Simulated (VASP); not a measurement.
# TiZn3 in VASP: a series of runs

Runs on TiZn3. Level: r2SCAN+D4. Tasks: single point.

All numbers are computed with VASP 6.6.1; they aren't measurements. Logs are shortened: lines on timing, memory, paths and dates and some standing lists are left out, and cuts for length are marked.

**1. The cell of the first run**

The structure is cubic, space group Pm-3m (No. 221). The conventional cell has a = 3.932 Å, b = 3.932 Å, c = 3.932 Å, α = 90.00°, β = 90.00°, γ = 90.00°. Ti (site symmetry m-3m) has 12 Zn at 2.78 Å within 3.7 Å. Zn (site symmetry 4/mmm) has 4 Ti at 2.78 Å and 8 Zn at 2.78 Å within 3.7 Å.

**2. Single point, r2SCAN+D4**

Contents of POSCAR:

```
TiZn3
1.0
    3.9322000000      0.0000000000      0.0000000000
    0.0000000000      3.9322000000      0.0000000000
    0.0000000000      0.0000000000      3.9322000000
Ti Zn
1 3
Direct
    0.0000000000      0.0000000000      0.0000000000
    0.0000000000      0.5000000000      0.5000000000
    0.5000000000      0.0000000000      0.5000000000
    0.5000000000      0.5000000000      0.0000000000
```

Contents of INCAR.step1:

```
ALGO = Normal ; EDIFF = 1E-4
ENCUT = 520 ; GGA = PE
ISMEAR = -1 ; LASPH = T
LCHARG = F ; LREAL = F
LWAVE = T ; NBANDS = 32
NELM = 100 ; PREC = Accurate
SIGMA = 0.15
```

Contents of INCAR.step2:

```
ALGO = Normal ; EDIFF = 1E-6
ENCUT = 520 ; ISIF = 2
ISMEAR = -1 ; ISTART = 1
IVDW = 13 ; LASPH = T
LCHARG = T ; LELF = T
LMIXTAU = T ; LREAL = F
LVHAR = T ; LWAVE = F
METAGGA = R2SCAN ; NBANDS = 32
NELM = 100 ; PREC = Accurate
SIGMA = 0.15 ; VDW_A1 = 0.51559235
VDW_A2 = 5.77342911 ; VDW_S6 = 1.0
VDW_S8 = 0.6018749
```

Contents of KPOINTS:

```
k-points
0
Gamma
  9 9 9
```

Potentials or basis: VASP PAW PBE potentials, release 64 (Ti_sv, Zn).

The run is started by

```
$ cat potpaw_PBE.64/Ti_sv/POTCAR potpaw_PBE.64/Zn/POTCAR > POTCAR
$ cp INCAR.step1 INCAR
$ mpirun -np 1 vasp_std > vasp.out
$ cp INCAR.step2 INCAR
$ mpirun -np 1 vasp_std > vasp.out
```

OUTCAR:

```text
EDIFF = 1E-6
   ENCUT = 520
   ISIF = 2
   ISMEAR = -1
   ISTART = 1
   IVDW = 13
   LASPH = T
   LREAL = F
   METAGGA = R2SCAN
   NELM = 100
   PREC = Accurate

 ion  position               nearest neighbor table
   1  0.000  0.000  0.000-   2 2.78   3 2.78   4 2.78   2 2.78   3 2.78   2 2.78   4 2.78   2 2.78
                             3 2.78   4 2.78   3 2.78   4 2.78
   2  0.000  0.500  0.500-   1 2.78   3 2.78   4 2.78   1 2.78   4 2.78   1 2.78   3 2.78   1 2.78
                             3 2.78   4 2.78   4 2.78   3 2.78
   3  0.500  0.000  0.500-   1 2.78   2 2.78   4 2.78   1 2.78   4 2.78   2 2.78   4 2.78   4 2.78
                             1 2.78   2 2.78   1 2.78   2 2.78
   4  0.500  0.500  0.000-   1 2.78   2 2.78   3 2.78   2 2.78   3 2.78   1 2.78   3 2.78   3 2.78
                             1 2.78   2 2.78   2 2.78   1 2.78

  LATTYP: Found a simple cubic cell.
 ALAT       =     3.9322000000

  Lattice vectors:

 A1 = (   3.9322000000,   0.0000000000,   0.0000000000)
 A2 = (   0.0000000000,   3.9322000000,   0.0000000000)
 A3 = (   0.0000000000,   0.0000000000,   3.9322000000)

Analysis of symmetry for initial positions (statically):
=====================================================================
 Subroutine PRICEL returns:
 Original cell was already a primitive cell.

 Routine SETGRP: Setting up the symmetry group for a
 simple cubic supercell.

 Subroutine GETGRP returns: Found 48 space group operations
 (whereof 48 operations were pure point group operations)
 out of a pool of 48 trial point group operations.

The static configuration has the point symmetry O_h .

Analysis of symmetry for dynamics (positions and initial velocities):
=====================================================================
 Subroutine PRICEL returns:
 Original cell was already a primitive cell.

 Routine SETGRP: Setting up the symmetry group for a
 simple cubic supercell.

 Subroutine GETGRP returns: Found 48 space group operations
 (whereof 48 operations were pure point group operations)
 out of a pool of 48 trial point group operations.

The dynamic configuration has the point symmetry O_h .

 Subroutine INISYM returns: Found 48 space group operations
 (whereof 48 operations are pure point group operations),
 and found     1 'primitive' translations

----------------------------------------------------------------------------------------

[... 96 lines left out ...]
   EDIFF  = 0.1E-05   stopping-criterion for ELM
   LREAL  =      F    real-space projection
   EDIFFG = 0.1E-04   stopping-criterion for IOM
   NSW    =      0    number of steps for IOM
   IBRION =     -1    ionic relax: 0-MD 1-quasi-New 2-CG
   NFREE  =      0    steps in history (QN), initial steepest desc. (CG)
   ISIF   =      2    stress and relaxation
   ISYM   =      2    0-nonsym 1-usesym 2-fastsym
   POTIM  = 0.5000    time-step for ionic-motion
   TEBEG  =    0.0;   TEEND  =   0.0 temperature during run
   PSTRESS=    0.0 pullay stress
   NELECT =      48.0000    total number of electrons
   NUPDOWN=      -1.0000    fix difference up-down
   EMIN   =  10.00;   EMAX   =-10.00  energy-range for DOS
   EFERMI =   0.00;   METHOD = LEGACY
   ISMEAR =    -1;   SIGMA  =   0.15  broadening in eV -4-tet -1-fermi 0-gaus
   EFERMI_NEDOS =   21; number of points for ismear=-14 and -15
   IALGO  =     38    algorithm
   IMIX   =      4    mixing-type and parameters
     AMIX     =   0.40;   BMIX     =  1.00
     AMIX_MAG =   1.60;   BMIX_MAG =  1.00
  volume/ion in A,a.u.               =      15.20       102.58
  Fermi-wavevector in a.u.,A,eV,Ry     =   1.513049  2.859248 31.148050  2.289317
  Thomas-Fermi vector in A             =   2.622892
   LORBIT       =      0    0 simple, 1 ext, 2 COOP (PROOUT), +10 PAW based schemes
   METAGGA = R2SCAN    functional components
   LHFCALC =     F    Hartree Fock is set to
   AEXX    =    0.0000 exact exchange contribution
   IVDW    =    13    specifies the selected vdW correction
   LEPSILON=     F    determine dielectric tensor
   LRPA    =     F    only Hartree local field effects (RPA)
 non-spin polarized calculation
  energy-cutoff  :      520.00
  volume of cell :       60.80
 maximum number of plane-waves:      1662
 NGX is ok and might be reduce to    30
   NGX = 15   NGY = 15   NGZ = 15

 number of electron      47.9999979 magnetization

 Free energy of the ion-electron system (eV)
  ---------------------------------------------------
  ext. energy  EPLUGINS =         0.00000000
  ---------------------------------------------------
  free energy    TOTEN  =       -40.61101816 eV

  energy without entropy =      -40.40404223  energy(sigma->0) =      -40.50753019

 E-fermi :   4.2563     XC(G=0): -12.7920

 val. band max:        4.2561709467   @ k =   0.1111   0.1111   0.0000
 cond. band min:       4.2684753737   @ k =   0.1111   0.1111   0.0000
 fundamental gap:      0.0123044270
 Fermi energy:         4.2563276971

 k-point     1 :       0.0000    0.0000    0.0000
  band No.  band energies     occupation
      1     -54.9709      2.00000
      2     -30.1856      2.00000
      3     -30.1856      2.00000
      4     -30.1856      2.00000
      5      -5.4058      2.00000
      6      -3.6895      2.00000
[... 829 lines left out ...]
     31      11.1335      0.00000
     32      12.0610      0.00000

 [... further k-points ...]

------------------------ aborting loop because EDIFF is reached ----------------------------------------

  DFT-D4 for vdW energy calculation

  Edisp (eV):   -0.41419

  FORCE on cell =-STRESS in cart. coord.  units (eV):
  Direction    XX          YY          ZZ          XY          YZ          ZX
  --------------------------------------------------------------------------------------
  -------------------------------------------------------------------------------------
  Total      -1.75341    -1.75341    -1.75341    -0.00000    -0.00000    -0.00000
  in kB     -46.20486   -46.20486   -46.20486    -0.00000    -0.00000    -0.00000
  external pressure =      -46.20 kB  Pullay stress =        0.00 kB

 VOLUME and BASIS-vectors are now :
 -----------------------------------------------------------------------------
  energy-cutoff  :      520.00
  volume of cell :       60.80
      direct lattice vectors                 reciprocal lattice vectors
     3.932200000  0.000000000  0.000000000     0.254310564  0.000000000  0.000000000
     0.000000000  3.932200000  0.000000000     0.000000000  0.254310564  0.000000000
     0.000000000  0.000000000  3.932200000     0.000000000  0.000000000  0.254310564

 POSITION                                       TOTAL-FORCE (eV/Angst)
 -----------------------------------------------------------------------------------
      0.00000      0.00000      0.00000         0.000000      0.000000      0.000000
      0.00000      1.96610      1.96610         0.000000      0.000000      0.000000
      1.96610      0.00000      1.96610         0.000000      0.000000      0.000000
      1.96610      1.96610      0.00000         0.000000      0.000000      0.000000
 -----------------------------------------------------------------------------------
    total drift:                                0.000000      0.000000     -0.000000

  FREE ENERGIE OF THE ION-ELECTRON SYSTEM (eV)
  ---------------------------------------------------
  free  energy   TOTEN  =       -41.0252052690 eV

  energy  without entropy=      -40.8182293440  energy(sigma->0) =      -40.92171731
```

OUTCAR.step1:

```text
EDIFF = 1E-4
   ENCUT = 520
   GGA = PE
   ISMEAR = -1
   LASPH = T
[... 1071 lines left out ...]
      0.00000      0.00000      0.00000         0.000000      0.000000      0.000000
      0.00000      1.96610      1.96610         0.000000      0.000000      0.000000
      1.96610      0.00000      1.96610         0.000000      0.000000      0.000000
      1.96610      1.96610      0.00000         0.000000      0.000000      0.000000
 -----------------------------------------------------------------------------------
    total drift:                                0.000000      0.000000     -0.000000

  FREE ENERGIE OF THE ION-ELECTRON SYSTEM (eV)
  ---------------------------------------------------
  free  energy   TOTEN  =       -12.0473748910 eV

  energy  without entropy=      -11.8288902843  energy(sigma->0) =      -11.93813259
```

OSZICAR.step1:

```text
N       E                     dE             d eps       ncg     rms          rms(c)
DAV:   1     0.361815023819E+03    0.36182E+03   -0.23293E+04  2248   0.225E+03
DAV:   2     0.154270251847E+02   -0.34639E+03   -0.33483E+03  2264   0.456E+02
DAV:   3    -0.129305282151E+02   -0.28358E+02   -0.27900E+02  2792   0.135E+02
DAV:   4    -0.137381511862E+02   -0.80762E+00   -0.80498E+00  2760   0.205E+01
DAV:   5    -0.137508685700E+02   -0.12717E-01   -0.12717E-01  2504   0.231E+00    0.103E+01
DAV:   6    -0.124887625027E+02    0.12621E+01   -0.75596E+00  2424   0.279E+01    0.532E+00
DAV:   7    -0.121372743529E+02    0.35149E+00   -0.18912E+00  2608   0.129E+01    0.383E+00
DAV:   8    -0.120567947768E+02    0.80480E-01   -0.24162E-01  2592   0.557E+00    0.128E+00
DAV:   9    -0.120487604653E+02    0.80343E-02   -0.43434E-02  2792   0.151E+00    0.410E-01
DAV:  10    -0.120473023061E+02    0.14582E-02   -0.64840E-03  2520   0.729E-01    0.146E-01
DAV:  11    -0.120474635884E+02   -0.16128E-03   -0.17483E-03  2464   0.327E-01    0.898E-02
DAV:  12    -0.120473748910E+02    0.88697E-04   -0.34255E-04  1960   0.205E-01
   1 F= -.12047375E+02 E0= -.11938133E+02  d E =-.218485E+00
```

It took 6.3 min on 1 thread of Oxide Virtual Turin-like, shared host; peak memory 0.18 GiB.

What came out:

```
Free energy                : -41.0252 eV
Pressure                   : -4.6 GPa
Band gap on the k mesh     : zero (bands 24 and 25 overlap by 2.17 eV)
Dispersion energy per atom : -0.104 eV
```

Caveat: the cell stands under tension; the PAW data sets were made with another functional, which shifts forces and pressure a little.

(Part 1 of 2 ends here.)
